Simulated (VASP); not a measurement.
# Ga2CoS4 (I-4) in VASP: notebook

One crystal, Ga2CoS4, is run at these levels: PBE, PBE+MBD+U; tasks: relaxation of the atoms, band structure, density of states.

All numbers are computed with VASP 6.6.1; they aren't measurements. Logs are shortened: lines on timing, memory, paths and dates and some standing lists are left out, and cuts for length are marked.

### Step 1. The undisturbed crystal

It takes space group I-4 (No. 82, tetragonal). Conventional cell: a = 5.292 Å, b = 5.292 Å, c = 10.514 Å, α = 90.00°, β = 90.00°, γ = 90.00°. Around Ga (site symmetry -4) lie 4 S at 2.31 Å. Around Ga (site symmetry -4) lie 4 S at 2.32 Å. Around Co (site symmetry -4) lie 4 S at 2.27 Å. S (site symmetry 1) has 1 Co at 2.27 Å and 2 Ga at 2.31 to 2.32 Å as nearest neighbours.

The cell comes from a database or a generator and needn't be the stable form of this composition.

### Step 2. Relaxation of the atoms, PBE, collinear spin, ferromagnetic start, 21.03 Å³/atom (strain = 0.0)

The input, INCAR:

```
PREC = Accurate ; ENCUT = 520
EDIFF = 1E-6 ; ISMEAR = -1
SIGMA = 0.05 ; LREAL = False
LASPH = True ; NELM = 100
ALGO = Fast ; ISIF = 2
LWAVE = False ; LCHARG = False
ISPIN = 2 ; MAGMOM = 0 0 2 0 0 0 0
LORBIT = 11 ; LMAXMIX = 4
GGA = PE ; IBRION = 2
NSW = 40 ; EDIFFG = -0.02
```

The input, KPOINTS:

```
Automatic mesh
0
Gamma
  5 5 5
```

The input, POSCAR:

```
Ga2CoS4
1.0
   -2.6459940000      2.6459940000      5.2568550000
    2.6459940000     -2.6459940000      5.2568550000
    2.6459940000      2.6459940000     -5.2568550000
Ga Co S
2 1 4
Direct
    0.2500000000      0.7500000000      0.5000000000
    0.5000000000      0.5000000000      0.0000000000
    0.0000000000      0.0000000000      0.0000000000
    0.6328080000      0.1251310000      0.0114710000
    0.3786630000      0.3671920000      0.4923230000
    0.8748690000      0.8863400000      0.5076770000
    0.1136600000      0.6213370000      0.9885290000
```

Potentials or basis: VASP PAW PBE potentials, release 64 (Ga_d, Co, S).

Started as:

```sh
cat potpaw_PBE.64/Ga_d/POTCAR potpaw_PBE.64/Co/POTCAR potpaw_PBE.64/S/POTCAR > POTCAR
mpirun -np 1 vasp_std > vasp.out
```

OUTCAR:

```text
PREC = Accurate
   ENCUT = 520
   EDIFF = 1E-6
   ISMEAR = -1
   LREAL = False
   LASPH = True
   NELM = 100
   ISIF = 2
   ISPIN = 2
   LORBIT = 11
   GGA = PE
   IBRION = 2
   NSW = 40
   EDIFFG = -0.02

 ion  position               nearest neighbor table
   1  0.250  0.750  0.500-   5 2.31   4 2.31   7 2.31   6 2.31
   2  0.500  0.500  0.000-   4 2.32   7 2.32   6 2.32   5 2.32
   3  0.000  0.000  0.000-   6 2.27   5 2.27   4 2.27   7 2.27
   4  0.633  0.125  0.011-   3 2.27   1 2.31   2 2.32
   5  0.379  0.367  0.492-   3 2.27   1 2.31   2 2.32
   6  0.875  0.886  0.508-   3 2.27   1 2.31   2 2.32
   7  0.114  0.621  0.989-   3 2.27   1 2.31   2 2.32

  LATTYP: Found a body centered tetragonal cell.
 ALAT       =     5.2919880000
 C/A-ratio  =     1.9867221921

  Lattice vectors:

 A1 = (  -2.6459940000,   2.6459940000,   5.2568550000)
 A2 = (   2.6459940000,  -2.6459940000,   5.2568550000)
 A3 = (   2.6459940000,   2.6459940000,  -5.2568550000)

Analysis of symmetry for initial positions (statically):
=====================================================================
 Subroutine PRICEL returns:
 Original cell was already a primitive cell.

 Routine SETGRP: Setting up the symmetry group for a
 body centered tetragonal supercell.

 Subroutine GETGRP returns: Found  4 space group operations
 (whereof  4 operations were pure point group operations)
 out of a pool of 16 trial point group operations.

The static configuration has the point symmetry S_4 .

Analysis of symmetry for dynamics (positions and initial velocities):
=====================================================================
 Subroutine PRICEL returns:
 Original cell was already a primitive cell.

 Routine SETGRP: Setting up the symmetry group for a
 body centered tetragonal supercell.

 Subroutine GETGRP returns: Found  4 space group operations
 (whereof  4 operations were pure point group operations)
 out of a pool of 16 trial point group operations.

The dynamic configuration has the point symmetry S_4 .

Analysis of structural, dynamic, and magnetic symmetry:
=====================================================================
 Subroutine PRICEL returns:
 Original cell was already a primitive cell.

 Routine SETGRP: Setting up the symmetry group for a
 body centered tetragonal supercell.

 Subroutine GETGRP returns: Found  4 space group operations
 (whereof  4 operations were pure point group operations)
 out of a pool of 16 trial point group operations.

The overall configuration has the point symmetry S_4 .

 Subroutine INISYM returns: Found  4 space group operations
 (whereof  4 operations are pure point group operations),
 and found     1 'primitive' translations

----------------------------------------------------------------------------------------

                                     Primitive cell

  volume of cell :     147.2189

  direct lattice vectors                    reciprocal lattice vectors
    -2.645994000  2.645994000  5.256855000     0.000000000  0.188964903  0.095113904
     2.645994000 -2.645994000  5.256855000     0.188964903  0.000000000  0.095113904
     2.645994000  2.645994000 -5.256855000     0.188964903  0.188964903  0.000000000

  length of vectors
     6.452681070  6.452681070  6.452681070     0.211552332  0.211552332  0.267236729

  position of ions in fractional coordinates (direct lattice)
     0.250000000  0.750000000  0.500000000
     0.500000000  0.500000000  0.000000000
     0.000000000  0.000000000  0.000000000
     0.632808000  0.125131000  0.011471000
     0.378663000  0.367192000  0.492323000
     0.874869000  0.886340000  0.507677000
     0.113660000  0.621337000  0.988529000

  ion indices of the primitive-cell ions
   primitive index   ion index
                 1           1
                 2           2
                 3           3
                 4           4
                 5           5
                 6           6
                 7           7

----------------------------------------------------------------------------------------

 KPOINTS: Automatic mesh

Automatic generation of k-mesh.
 Grid dimensions read from file:
 generate k-points for:    5    5    5

 Generating k-lattice:

  Cartesian coordinates                     Fractional coordinates (reciprocal lattice)
     0.000000000  0.037792981  0.019022781     0.200000000  0.000000000  0.000000000
     0.037792981  0.000000000  0.019022781     0.000000000  0.200000000  0.000000000
     0.037792981  0.037792981  0.000000000     0.000000000  0.000000000  0.200000000

  Length of vectors
     0.042310466  0.042310466  0.053447346

  Shift w.r.t. Gamma in fractional coordinates (k-lattice)
     0.000000000  0.000000000  0.000000000

 Subroutine IBZKPT returns following result:
 ===========================================

 Found     21 irreducible k-points:

 Following reciprocal coordinates:
            Coordinates               Weight
[... 83 lines left out ...]

 spin component 1

 k-point     1 :       0.0000    0.0000    0.0000
  band No.  band energies     occupation
      1     -11.1660      1.00000
      2     -11.1660      1.00000
      3     -11.1613      1.00000
      4     -10.9785      1.00000
      5     -10.9589      1.00000
      6     -10.9589      1.00000
[... 28 lines left out ...]
     35       8.7114      0.00000
     36       8.7300      0.00000

 k-point     2 :       0.2000    0.0000    0.0000
  band No.  band energies     occupation
      1     -11.1744      1.00000
      2     -11.1656      1.00000
      3     -11.1560      1.00000
      4     -10.9931      1.00000
      5     -10.9706      1.00000
      6     -10.9564      1.00000
[... 28 lines left out ...]
     35       8.3178      0.00000
     36       8.4490      0.00000
[... 700 lines left out ...]
     35       7.2397      0.00000
     36       8.2902      0.00000

 k-point    21 :      -0.4000   -0.4000    0.4000
  band No.  band energies     occupation
      1     -11.1717      1.00000
      2     -11.1717      1.00000
      3     -11.1241      1.00000
      4     -11.0686      1.00000
      5     -10.9467      1.00000
      6     -10.9467      1.00000
[... 28 lines left out ...]
     35       6.8409      0.00000
     36       7.5229      0.00000
 Fermi energy:         4.0384038374

 spin component 2

 k-point     1 :       0.0000    0.0000    0.0000
  band No.  band energies     occupation
      1     -11.1462      1.00000
      2     -11.1462      1.00000
      3     -11.1436      1.00000
      4     -10.9717      1.00000
      5     -10.9507      1.00000
      6     -10.9507      1.00000
[... 28 lines left out ...]
     35       8.9141      0.00000
     36       8.9982      0.00000

 k-point     2 :       0.2000    0.0000    0.0000
  band No.  band energies     occupation
      1     -11.1540      1.00000
      2     -11.1462      1.00000
      3     -11.1376      1.00000
      4     -10.9834      1.00000
      5     -10.9624      1.00000
      6     -10.9483      1.00000
[... 28 lines left out ...]
     35       8.5598      0.00000
     36       8.7274      0.00000
[... 700 lines left out ...]
     35       7.5423      0.00000
     36       8.7274      0.00000

 k-point    21 :      -0.4000   -0.4000    0.4000
  band No.  band energies     occupation
      1     -11.1521      1.00000
      2     -11.1521      1.00000
      3     -11.1071      1.00000
      4     -11.0528      1.00000
      5     -10.9387      1.00000
      6     -10.9387      1.00000
[... 28 lines left out ...]
     35       7.2086      0.00000
     36       7.7763      0.00000

------------------------ aborting loop because EDIFF is reached ----------------------------------------

  FORCE on cell =-STRESS in cart. coord.  units (eV):
  Direction    XX          YY          ZZ          XY          YZ          ZX
  --------------------------------------------------------------------------------------
  -------------------------------------------------------------------------------------
  Total        0.0906725      0.0906725      0.0646481     -0.0000020      0.0000000      0.0000000
  in kB        0.9867846      0.9867846      0.7035620     -0.0000220      0.0000000      0.0000000
  external PRESSURE =       0.8923771 kB  Pullay stress =       0.0000000 kB

 VOLUME and BASIS-vectors are now :
 -----------------------------------------------------------------------------
  energy-cutoff  :      520.00
  volume of cell :      147.22
      direct lattice vectors                 reciprocal lattice vectors
    -2.645994000  2.645994000  5.256855000     0.000000000  0.188964903  0.095113904
     2.645994000 -2.645994000  5.256855000     0.188964903  0.000000000  0.095113904
     2.645994000  2.645994000 -5.256855000     0.188964903  0.188964903  0.000000000

 POSITION                                       TOTAL-FORCE (eV/Angst)
 -----------------------------------------------------------------------------------
      2.64599      0.00000      2.62843        -0.000000     -0.000000      0.000000
      0.00000      0.00000      5.25685        -0.000000     -0.000000      0.000000
      0.00000      0.00000      0.00000        -0.000000     -0.000000      0.000000
     -1.31296      1.37366      3.92407         0.008963     -0.001125     -0.008151
      1.27233      1.33304      1.33278         0.001125      0.008963      0.008151
      1.37366      1.31296      6.58964        -0.001125     -0.008963      0.008151
      3.95895      1.27233     -1.33278        -0.008963      0.001125     -0.008151
 -----------------------------------------------------------------------------------
    total drift:                                0.000014      0.000014      0.000008

  FREE ENERGIE OF THE ION-ELECTRON SYSTEM (eV)
  ---------------------------------------------------
  free  energy   TOTEN  =       -33.0784714364 eV

  energy  without entropy=      -33.0782546093  energy(sigma->0) =      -33.07836302

 reached required accuracy - stopping structural energy minimisation

 total charge

# of ion       s       p       d       tot
------------------------------------------
    1        0.832   0.758  10.051  11.641
    2        0.830   0.742  10.047  11.619
    3        0.396   0.434   7.188   8.018
    4        1.338   2.383   0.000   3.721
    5        1.338   2.383   0.000   3.721
    6        1.338   2.383   0.000   3.721
    7        1.338   2.383   0.000   3.721
--------------------------------------------------
tot          7.408  11.466  27.286  46.161

 magnetization (x)

# of ion       s       p       d       tot
------------------------------------------
    1        0.000   0.007   0.008   0.015
    2        0.004   0.011   0.009   0.023
    3        0.013   0.059   2.140   2.213
    4        0.007   0.083   0.000   0.090
    5        0.007   0.083   0.000   0.090
    6        0.007   0.083   0.000   0.090
    7        0.007   0.083   0.000   0.090
--------------------------------------------------
tot          0.046   0.407   2.157   2.610
```

Run time: 4.4 min. Hardware: 1 thread of Intel Xeon Platinum 8488C (Sapphire Rapids), shared host; peak memory 0.51 GiB.

Results:

- Free energy: -33.0785 eV
- Pressure after relaxing: 0.1 GPa
- Largest force after relaxing: 0.012 eV/Å
- Band gap on the k mesh: 0.62 eV, indirect (least direct gap 0.76 eV)
- Net moment: 3.00 μB per cell
- Site moments: Ga +0.01, +0.02; Co +2.21; S +0.09 μB
- Valence electrons inside the program's atomic spheres: Ga 11.64, 11.62; Co 8.02; S 3.72

Caveat: the relaxation stopped at its first step, so nothing moved; an odd mesh through Γ misses points on the zone boundary, where band edges often lie; a cell with one magnetic atom can't hold antiferromagnetic order, which such compounds often take.

### Step 3. Band structure, PBE, collinear spin, random start (atoms moved at random, drawn with an rms of 0.15 Å)

The input, POSCAR:

```
Ga2CoS4
1.0
   -2.6459940000      2.6459940000      5.2568550000
    2.6459940000     -2.6459940000      5.2568550000
    2.6459940000      2.6459940000     -5.2568550000
Ga Co S
2 1 4
Direct
    0.2279900000      0.7259960000      0.4525180000
    0.5081150000      0.5057740000      0.0044320000
    0.0235970000      0.0117560000      0.0244000000
    0.6169370000      0.0906340000     -0.0012110000
    0.3748300000      0.3635860000      0.4937520000
    0.8685430000      0.9018690000      0.5005090000
    0.1563610000      0.6315980000      1.0269610000
```

The input, INCAR.step1:

```
PREC = Accurate
ENCUT = 500
EDIFF = 1E-6
ISMEAR = -1
SIGMA = 0.1
LREAL = False
LASPH = True
NELM = 150
ALGO = Normal
ISIF = 2
LWAVE = False
LCHARG = True
ISPIN = 2
MAGMOM = 0 0 0.84 0 0 0 0
LORBIT = 11
LMAXMIX = 4
GGA = PE
```

The input, KPOINTS.step1:

```
Automatic mesh
0
Gamma
  7 7 7
```

The input, INCAR.step2:

```
PREC = Accurate
ENCUT = 500
EDIFF = 1E-6
ISMEAR = 0
SIGMA = 0.05
LREAL = False
LASPH = True
NELM = 150
ALGO = Normal
ISIF = 2
LWAVE = False
LCHARG = False
ISPIN = 2
MAGMOM = 0 0 0.84 0 0 0 0
LORBIT = 11
LMAXMIX = 4
GGA = PE
ICHARG = 11
```

The input, KPOINTS.step2:

```
path GXYSGZS1NPY1Z,XP
10
line-mode
reciprocal
 0.0000000000  0.0000000000  0.0000000000  G
 0.0000000000  0.0000000000  0.5000000000  X

 0.0000000000  0.0000000000  0.5000000000  X
-0.1266764017  0.1266764017  0.5000000000  Y

-0.1266764017  0.1266764017  0.5000000000  Y
-0.3133382008  0.3133382008  0.3133382008  S

-0.3133382008  0.3133382008  0.3133382008  S
 0.0000000000  0.0000000000  0.0000000000  G

 0.0000000000  0.0000000000  0.0000000000  G
 0.5000000000  0.5000000000 -0.5000000000  Z

 0.5000000000  0.5000000000 -0.5000000000  Z
 0.3133382008  0.6866617992 -0.3133382008  S1

 0.3133382008  0.6866617992 -0.3133382008  S1
 0.0000000000  0.5000000000  0.0000000000  N

 0.0000000000  0.5000000000  0.0000000000  N
 0.2500000000  0.2500000000  0.2500000000  P

 0.2500000000  0.2500000000  0.2500000000  P
 0.5000000000  0.5000000000 -0.1266764017  Y1

 0.5000000000  0.5000000000 -0.1266764017  Y1
 0.5000000000  0.5000000000 -0.5000000000  Z

 0.0000000000  0.0000000000  0.5000000000  X
 0.2500000000  0.2500000000  0.2500000000  P
```

Potentials or basis: VASP PAW PBE potentials, release 64 (Ga, Co, S).

Started as:

```sh
cat potpaw_PBE.64/Ga/POTCAR potpaw_PBE.64/Co/POTCAR potpaw_PBE.64/S/POTCAR > POTCAR
cp INCAR.step1 INCAR
cp KPOINTS.step1 KPOINTS
mpirun -np 1 vasp_std > vasp.out
cp INCAR.step2 INCAR
cp KPOINTS.step2 KPOINTS
mpirun -np 1 vasp_std > vasp.out
```

It took 17 min on 1 thread of Intel Xeon 6975P-C (Granite Rapids), shared host; peak memory 1.1 GiB.

The run converged. Its results:

* Band gap on the k mesh: 0.56 eV, indirect (least direct gap 0.69 eV)
* Band gap along the path: 0.58 eV, indirect (least direct gap 0.69 eV)
* Net moment: 3.00 μB per cell

Caveat: the log is that of the step along the path at fixed density, whose energy, stress, charges and moments have no meaning; a cell with one magnetic atom can't hold antiferromagnetic order, which such compounds often take.

### Step 4. Density of states, PBE+MBD+U, collinear spin, ferromagnetic start (volume scaled by 0.92)

The input, run.py:

```python
from ase import Atoms
from ase.calculators.vasp import Vasp
from ase.dft.dos import DOS

atoms = Atoms(
    ['Ga', 'Ga', 'Co', 'S', 'S', 'S', 'S'],
    cell=[[-2.5734641986, 2.5734641986, 5.1127584341], [2.5734641986, -2.5734641986, 5.1127584341], [2.5734641986, 2.5734641986, -5.1127584341]],
    scaled_positions=[[0.25, 0.75, 0.5], [0.5, 0.5, 0.0], [0.0, 0.0, 0.0], [0.632808, 0.125131, 0.011471], [0.378663, 0.367192, 0.492323], [0.874869, 0.88634, 0.507677], [0.11366, 0.621337, 0.988529]],
    pbc=True,
)
atoms.set_initial_magnetic_moments([0.0, 0.0, 2.0, 0.0, 0.0, 0.0, 0.0])
calc = Vasp(
    directory='calc',
    xc='pbe',
    pp='PBE',
    setups='recommended',
    prec='Accurate',
    encut=350,
    ediff=1e-05,
    ismear=0,
    sigma=0.05,
    lreal=False,
    lasph=True,
    nelm=120,
    algo='Fast',
    isif=2,
    lwave=False,
    lcharg=False,
    ispin=2,
    lorbit=11,
    lmaxmix=4,
    ldautype=2,
    ldauprint=1,
    ivdw=202,
    amix=0.6,
    ldau_luj={'Co': {'L': 2, 'U': 8, 'J': 0.5}},
    kpts=[7, 7, 7],
    gamma=True,
)
atoms.calc = calc

print('energy (eV):', atoms.get_potential_energy())
print('free energy (eV):', atoms.get_potential_energy(force_consistent=True))
print('forces (eV/A):')
print(atoms.get_forces())
print('stress (eV/A^3, Voigt):', atoms.get_stress())
print('Fermi level (eV):', calc.get_fermi_level())
print('moment (muB):', atoms.get_magnetic_moment())
print('site moments (muB):', atoms.get_magnetic_moments())
dos = DOS(calc, width=0.05, window=(-10, 10), npts=301)
print('E - E_F (eV), DOS (1/eV)')
for e, g in zip(dos.get_energies(), dos.get_dos()):
    print(f'{e:8.3f} {g:10.4f}')
```

Potentials or basis: VASP PAW PBE potentials, release 64 (Ga_d, Co, S).

Started as:

```sh
python run.py
```

Wall time 4.6 min (1 thread of Intel Xeon 6975P-C (Granite Rapids), shared host); peak memory 0.43 GiB.

These settings aren't checked as converged (typed here: EDIFF = 1e-05; AMIX = 0.6; ENCUT = 350): the numbers below hold their error.

Results:

```
Free energy                                           : -31.7726 eV
Pressure                                              : 7.4 GPa
Largest force                                         : 1.130 eV/Å
Band gap on the k mesh                                : 2.29 eV, indirect (least direct gap 2.31 eV)
Net moment                                            : 3.00 μB per cell
Site moments                                          : Ga +0.01, +0.02; Co +2.70; S +0.03 μB
Valence electrons inside the program's atomic spheres : Ga 11.76, 11.73; Co 8.16; S 3.79
Hirshfeld charges                                     : Ga +0.22, +0.23; Co +0.31; S -0.19 e
Dispersion energy per atom                            : -0.271 eV
```

Caveat: the cutoff is under 1.25 times the usual one of these potentials, so pressure, stress and relaxed cells hold a basis-set (Pulay) error; an odd mesh through Γ misses points on the zone boundary, where band edges often lie; a cell with one magnetic atom can't hold antiferromagnetic order, which such compounds often take.
